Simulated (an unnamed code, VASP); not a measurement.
# Ta2O5: VASP beside the unnamed code, part 2 of 2

One calculation is typed for both programs; each brings its own data sets. How far apart do they land? The cell is taken from a series of runs on this material, whose earlier steps may have relaxed, scaled, displaced or heated it; both programs get it as it stands.

VASP 6.6.1 and the unnamed code.

So far: Set-up; the unnamed code: single point, HSE06; VASP: single point, HSE06.

## Step 3: VASP: single point, HSE06 (continued)

Level of this step: HSE06; plane waves and PAW (Ta_pv, O) (VASP).

Numbers of over 12 decimals in the logs are rounded to 6 here.

OUTCAR, selected parts (step 3):

```text
ion  position               nearest neighbor table
   1  0.197  0.197  0.000-   3 1.88   4 1.92   5 1.92   7 1.92   6 1.92
   2  0.803  0.803  0.000-   3 1.88   4 1.92   5 1.92   6 1.92   7 1.92
   3  0.000  0.000  0.000-   1 1.88   2 1.88
   4  0.500  0.000  0.000-   1 1.92   2 1.92
   5  0.000  0.500  0.000-   1 1.92   2 1.92
   6  0.000  0.000  0.500-   1 1.92   2 1.92
   7  0.500  0.500  0.500-   2 1.92   1 1.92

  LATTYP: Found a body centered tetragonal cell.
 ALAT       =     5.2443226034
 C/A-ratio  =     1.8162627975

 Subroutine GETGRP returns: Found 16 space group operations
 (whereof 16 operations were pure point group operations)

The static configuration has the point symmetry D_4h.

 Found     13 irreducible k-points:

   k-points           NKPTS =     13   k-points in BZ     NKDIM =     64   number of bands    NBANDS=     33

   dimension x,y,z NGX =    48 NGY =   48 NGZ =   48
   dimension x,y,z NGXF=    96 NGYF=   96 NGZF=   96

   ENCUT  =  520.0 eV  38.22 Ry    6.18 a.u.  11.22 11.22 11.22*2*pi/ulx,y,z

   NELECT =      52.0000    total number of electrons

 k-points in reciprocal lattice and weights: Automatic mesh
   0.00000000  0.00000000  0.00000000       0.016
   0.25000000  0.00000000 -0.00000000       0.125
   0.50000000  0.00000000 -0.00000000       0.062
   0.25000000  0.25000000 -0.00000000       0.125
   0.50000000  0.25000000 -0.00000000       0.250
  -0.25000000  0.25000000  0.00000000       0.062
   0.50000000  0.50000000 -0.00000000       0.031
   0.25000000  0.25000000  0.25000000       0.031
  -0.25000000  0.25000000  0.25000000       0.062
   0.50000000  0.50000000  0.25000000       0.062
  -0.25000000  0.50000000  0.25000000       0.125
  -0.25000000 -0.25000000  0.25000000       0.031
   0.50000000  0.50000000  0.50000000       0.016

  exchange ACFDT corr.  =         0.00000000  see jH, gK, PRB 81, 115126

 average (electrostatic) potential at core
       1 -38.9808       2 -38.9808       3 -69.8007       4 -68.2757       5 -68.2757
       6 -68.2757       7 -68.2757

 E-fermi :  -1.0410

 k-point     1 :       0.0000    0.0000    0.0000
  band No.  band energies     occupation
    ...
     22      -3.1774      2.00000
     23      -2.5313      2.00000
     24      -2.3073      2.00000
     25      -2.3073      2.00000
     26      -1.1094      2.00000
     27       1.9550      0.00000
     28       2.2786      0.00000
     29       2.2786      0.00000
     30       2.8871      0.00000
     31       4.6229      0.00000
    ...

 k-point     2 :       0.2500    0.0000   -0.0000
  band No.  band energies     occupation
    ...
     22      -3.4983      2.00000
     23      -3.2953      2.00000
     24      -2.9538      2.00000
     25      -2.3147      2.00000
     26      -1.4129      2.00000
     27       2.8287      0.00000
     28       2.9136      0.00000
     29       3.0928      0.00000
     30       3.4800      0.00000
     31       5.2618      0.00000
    ...

 k-point     3 :       0.5000    0.0000   -0.0000
  band No.  band energies     occupation
    ...
     22      -3.8904      2.00000
     23      -3.8393      2.00000
     24      -3.2220      2.00000
     25      -1.9890      2.00000
     26      -1.9618      2.00000
     27       3.4459      0.00000
     28       4.1375      0.00000
     29       4.5512      0.00000
     30       4.6135      0.00000
     31       5.0332      0.00000
    ...

  Total       -0.0747506     -0.0747506      0.3278820      0.0000000      0.0000000      0.0000000
  in kB       -0.9143416     -0.9143416      4.0106179      0.0000000      0.0000000      0.0000000
  external PRESSURE =       0.7273116 kB  Pullay stress =       0.0000000 kB

  energy-cutoff  :      520.00
  volume of cell :      130.98
      direct lattice vectors                 reciprocal lattice vectors
    -2.622161302  2.622161302  4.762534021     0.000000000  0.190682396  0.104986127
     2.622161302 -2.622161302  4.762534021     0.190682396  0.000000000  0.104986127
     2.622161302  2.622161302 -4.762534021     0.190682396  0.190682396  0.000000000

 POSITION                                       TOTAL-FORCE (eV/Angst)
 -----------------------------------------------------------------------------------
      0.00000      0.00000      1.88092         0.000000      0.000000      0.061231
      0.00000      0.00000      7.64415         0.000000      0.000000     -0.061231
      0.00000      0.00000      0.00000        -0.000000     -0.000000      0.000000
     -1.31108      1.31108      2.38127        -0.000000     -0.000000     -0.000000
      1.31108     -1.31108      2.38127        -0.000000     -0.000000     -0.000000
      1.31108      1.31108     -2.38127        -0.000000     -0.000000     -0.000000
      1.31108      1.31108      2.38127        -0.000000     -0.000000     -0.000000
 -----------------------------------------------------------------------------------
    total drift:                                0.000002     -0.000003     -0.000004

  FREE ENERGIE OF THE ION-ELECTRON SYSTEM (eV)
  ---------------------------------------------------
  free  energy   TOTEN  =       -81.7340260470 eV

  energy  without entropy=      -81.7340260470  energy(sigma->0) =      -81.73402605

 total charge
# of ion       s       p       d       tot
------------------------------------------
    1        0.367   6.370   2.111   8.848
    2        0.367   6.370   2.111   8.848
    3        1.570   3.587   0.000   5.157
    4        1.574   3.568   0.000   5.141
    5        1.574   3.568   0.000   5.141
    6        1.574   3.568   0.000   5.141
    7        1.574   3.568   0.000   5.141
--------------------------------------------------
tot          8.600  30.597   4.222  43.419

[... 3 further parts left out ...]
```

The run ends at a pressure of 0.07 GPa, with forces up to 0.061 eV/Å.

## Step 4: Comparison

Known differences besides the potentials themselves: exact exchange at q = 0 is treated differently, which shows on coarse meshes; VASP keeps PBE cores, the unnamed code makes them for the functional; fixed occupations in the unnamed code, narrow Gaussian smearing in VASP; the data sets hold 84 valence electrons in the unnamed code (on PAW files that the input asks for by source) and 52 in VASP; the cutoff is 930 eV in the unnamed code and 520 eV in VASP; VASP takes a coarser grid for exact exchange (PRECFOCK = Fast). Total energies have different zeros and are not compared.

Both answers:

```
              quantity  unnamed  VASP  difference
gap on the k mesh (eV)   3.163  3.064      +0.099
```

A gap on the mesh is an upper bound, since the band edges may lie between its points; neither run holds spin-orbit coupling, which can move the band edges of a compound of Ta.

## Step 5: Summary of results

| Property | Result |
| --- | --- |
| difference in gap on the k mesh (single point, HSE06) | 0.099 eV |

The difference in gap on the k mesh is 0.099 eV (single point, HSE06), beyond the 0.08 eV picked in this series as the mark of a large difference. The data sets hold unlike numbers of valence electrons (84 in the unnamed code and 52 in VASP), so part of the differences may come from the potentials. What causes the difference of the single point, HSE06 pair stays open here. Such differences can come from data sets, numerical settings and the points named under the comparisons, not from the functional's error against experiment.

Run times and hardware (SCF, HSE06, Ta2O5, 7 atoms, k-mesh 4×4×4), on shared hosts:

| program | cutoff | hardware | wall time |
| --- | --- | --- | --- |
| VASP | 520 eV | 16 MPI ranks of Intel Xeon Platinum 8488C (Sapphire Rapids) | not given |
| unnamed code | 930 eV | 4 threads of Arm Neoverse V1 | 3.1 min |

[Lines on the potential files, build, host, timing and source positions are cut from VASP's logs without a mark.]

[Logs are printed without paths, hosts, clocks, repeated set-up lines and the standing remarks that a program may print on its own settings, such as how far it seeks lower states.]

[Hosts, paths, dates, database ids (printed as entryN), source tags and the programs' standing remarks are cut or masked in the printed files.]

[VASP runs that did not converge can be left out without a line of their own.]
